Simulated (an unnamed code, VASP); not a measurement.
# Cross-check of Si between VASP and the unnamed code, part 2 of 2

Wanted: the spread between two codes on one cell, functional and k mesh. The start cell is built, not measured: As first built, before any earlier steps moved the atoms (in the runner's words): it takes the SiGe structure with some of its atoms replaced by other elements, volume scaled by an estimate. The cell is taken from a series of VASP runs on this material, whose earlier steps may have relaxed, scaled or displaced it; both programs get it as it stands.

VASP 6.6.1 and the unnamed code.

So far. Step 3 (VASP: band structure, r2SCAN): The run ends at a pressure of 0.01 GPa.

### Step 4. Comparison

Known differences besides the potentials themselves: VASP keeps PBE cores, the unnamed code makes them for the functional; the cutoff is 500 eV in the unnamed code and 400 eV in VASP. Total energies have different zeros and are not compared.

The two programs side by side:

```csv
quantity,unnamed code,VASP,difference
pressure (GPa),0.25,0.01,+0.24
gap over the path points (eV),0.770,0.785,-0.015
```

Levels at points of the path, from each program's valence-band top (eV; 4 filled, then empty):

| k (reciprocal lattice) | unnamed code | VASP |
| --- | --- | --- |
| 0.000 0.000 0.000 | -12.50 0.00 0.00 0.00 2.74 2.74 | -12.49 0.00 0.00 0.00 2.76 2.76 |
| 0.167 0.000 0.167 | -11.99 -2.07 -1.25 -1.25 1.90 4.63 | -11.98 -2.07 -1.25 -1.25 1.91 4.64 |
| 0.333 0.000 0.333 | -10.50 -5.20 -2.54 -2.54 0.92 2.25 | -10.49 -5.19 -2.54 -2.54 0.93 2.26 |
| 0.433 0.000 0.433 | -9.18 -7.02 -2.93 -2.93 0.77 1.27 | -9.17 -7.01 -2.92 -2.92 0.79 1.29 |
| 0.500 0.000 0.500 | -8.15 -8.15 -3.00 -3.00 0.91 0.91 | -8.14 -8.14 -3.00 -3.00 0.93 0.93 |
| 0.500 0.083 0.583 | -8.11 -8.11 -3.31 -3.31 1.54 1.54 | -8.10 -8.10 -3.30 -3.30 1.56 1.56 |
| 0.500 0.183 0.683 | -8.01 -8.01 -3.87 -3.87 3.37 3.37 | -8.00 -8.00 -3.87 -3.87 3.38 3.38 |
| 0.500 0.250 0.750 | -7.98 -7.98 -4.01 -4.01 4.59 4.59 | -7.97 -7.97 -4.00 -4.00 4.60 4.60 |
| 0.450 0.300 0.750 | -8.37 -7.65 -4.30 -3.42 2.98 4.58 | -8.36 -7.64 -4.30 -3.42 3.00 4.59 |
| 0.408 0.342 0.750 | -8.54 -7.55 -4.44 -2.79 1.79 4.48 | -8.54 -7.54 -4.43 -2.79 1.81 4.50 |

Among the levels compared at these points, filled levels agree within 10 meV and empty ones within 17 meV.

### Step 5. VASP: single point, r2SCAN

A single point gives forces, pressure and levels at one fixed geometry, so differences don't come from the geometry; what else differs is listed under the comparison.

The input, INCAR:

```
SYSTEM = Si
PREC = Accurate
ENCUT = 400
EDIFF = 1E-06
NELM = 100
ISMEAR = -5
SIGMA = 0.05
LREAL = .FALSE.
ALGO = Normal
METAGGA = R2SCAN
LASPH = .TRUE.
LORBIT = 11
LWAVE = .FALSE.
LCHARG = .FALSE.
NEDOS = 2001
```

The input, POSCAR:

```
Si
1.0
    0.0000000000      2.7200099955      2.7200099955
    2.7200099955      0.0000000000      2.7200099955
    2.7200099955      2.7200099955      0.0000000000
Si
2
Direct
    0.5000000000      0.5000000000      0.5000000000
    0.7500000000      0.7500000000      0.7500000000
```

The input, KPOINTS:

```
Automatic mesh
0
Gamma
11 11 11
0 0 0
```

Potentials, in the order of the species: Si (PBE family, release 64).

Run with:

```bash
> mpirun -np 1 vasp_std
```

Numbers of over 12 decimals in the logs are rounded to 6 here.

The log of the run:

```text
[banner, memory and clock lines left out]
running    1 mpi-ranks, on    1 nodes
[...]
[... a notice as in an earlier step ...]

 LDA part: xc-table for (None), standard interpolation
 POSCAR, INCAR and KPOINTS ok, starting setup
[...]
entering main loop
       N       E                     dE             d eps       ncg     rms          rms(c)
DAV:   1    -0.169210564266E+01   -0.16921E+01   -0.31315E+03   896   0.688E+02
DAV:   2    -0.184903341197E+02   -0.16798E+02   -0.16443E+02  1400   0.789E+01
DAV:   3    -0.187169119584E+02   -0.22658E+00   -0.22658E+00  1056   0.114E+01
DAV:   4    -0.187180732781E+02   -0.11613E-02   -0.11613E-02  1520   0.919E-01
[...]
DAV:  10    -0.175509702146E+02   -0.17611E-04   -0.59154E-06  1232   0.244E-02    0.638E-03
DAV:  11    -0.175509748816E+02   -0.46670E-05   -0.10247E-06  1048   0.897E-03    0.256E-03
DAV:  12    -0.175509748619E+02    0.19685E-07   -0.47833E-08   640   0.172E-03
   1 F= -.17550975E+02 E0= -.17550975E+02  d E =0.000000E+00
```

Parts of OUTCAR (step 5):

```text
  Total       -0.0040233     -0.0040233     -0.0040233      0.0000000     -0.0000000      0.0000000
  in kB       -0.1601593     -0.1601593     -0.1601593      0.0000000     -0.0000000      0.0000000
  external PRESSURE =      -0.1601593 kB  Pullay stress =       0.0000000 kB

 POSITION                                       TOTAL-FORCE (eV/Angst)
 -----------------------------------------------------------------------------------
      2.72001      2.72001      2.72001         0.000000      0.000000      0.000000
      4.08001      4.08001      4.08001        -0.000000     -0.000000     -0.000000
 -----------------------------------------------------------------------------------
    total drift:                                0.000000      0.000000     -0.000000

  FREE ENERGIE OF THE ION-ELECTRON SYSTEM (eV)
  ---------------------------------------------------
  free  energy   TOTEN  =       -17.5509748619 eV

  energy  without entropy=      -17.5509748619  energy(sigma->0) =      -17.55097486

[... 1 part as in an earlier step ...]

[... 2 further parts left out ...]
[key lines of the parts left out:]
E-fermi :   5.6904
```

The run ends at a pressure of -0.02 GPa.

### Step 6. The unnamed code: single point, r2SCAN

The same cell, functional, mesh and smearing now go to the unnamed code, which takes its cutoff from its data sets.

The cell is taken from a series of VASP runs on this material, whose earlier steps may have relaxed, scaled or displaced it; both programs get it as it stands.

The input, input.yaml:

```yaml
crystal:
  lattice:
    - [0.0, 2.7200099955, 2.7200099955]
    - [2.7200099955, 0.0, 2.7200099955]
    - [2.7200099955, 2.7200099955, 0.0]
  atoms:
    - { symbol: Si, position: [0.5, 0.5, 0.5] }
    - { symbol: Si, position: [0.75, 0.75, 0.75] }
hamiltonian:
  xc: r2scan
  pseudopotentials: { kind: paw }
kpoints:
  mp_grid: { grid: [11, 11, 11] }
scf:
  occupations: { method: tetrahedron }
output:
  forces: true
  stress: true
  write_density: true
  write_potential: true
  elf: true
  volumetric_format: npy
```

Run with:

```bash
> dft run input.yaml --threads 2 --pin off --max-ram 4608MiB --backend cpu --events-out ev --progress --plain --runs-dir out
```

The log of the run:

```text
Warning: output.forces, output.stress, relax.cell or npt_langevin: where a Kohn–Sham band that disperses or a degenerate level is filled in part under the method tetrahedron, the forces or the stress that this run publishes need not agree with its energy (scf.occupations.method in the input reference, under Limitations); prefer a smearing scheme for the forces or the stress
[...]
Free energy (F): -1278.133077 eV
[...]
Internal energy: -1278.133077 eV  (E = F + TS)
E sigma→0 (E₀):  -1278.133077 eV
Fermi energy:    6.100455 eV
[...]
--- Stress (GPa, compression-positive) ---
        0.225681       0.000000      -0.000000
        0.000000       0.225681      -0.000000
       -0.000000      -0.000000       0.225681
  P = ⅓ Tr σ = 0.2257 GPa (2.257 kbar)
--- Band table (eV; the first three rows and the last of 56) ---
[...]
[key lines of the parts left out:]
SCF converged after 5 iterations
```

Run time: 1.8 s. Hardware: 2 threads of Arm Neoverse V2, shared host; peak memory 0.4 GiB; 3 s of CPU time.

The run ends at a pressure of 0.23 GPa.

### Step 7. Differences

The two programs side by side:

```
              quantity  unnamed  VASP  difference
        pressure (GPa)    0.23  -0.02       +0.24
gap on the k mesh (eV)   0.795  0.810      -0.015
```

A gap on the mesh is an upper bound, since the band edges may lie between its points.

### Step 8. Outcome

| Item | Value |
| --- | --- |
| difference in gap over the path points (band structure, r2SCAN) | -0.015 eV |
| difference in gap on the k mesh (single point, r2SCAN) | -0.015 eV |

The difference in gap over the path points is -0.015 eV (band structure, r2SCAN), within the 0.08 eV picked in this series as the mark of a large difference. How closely two codes agree says nothing of how well the functional describes the real material.

[Lines on the potential files, build, host, timing and source positions are cut from VASP's logs without a mark.]

[Logs are printed without paths, hosts, clocks, repeated set-up lines and the standing remarks that a program may print on its own settings, such as how far it seeks lower states.]

[Hosts, paths, dates, database ids (printed as entryN), source tags and the programs' standing remarks are cut or masked in the printed files.]
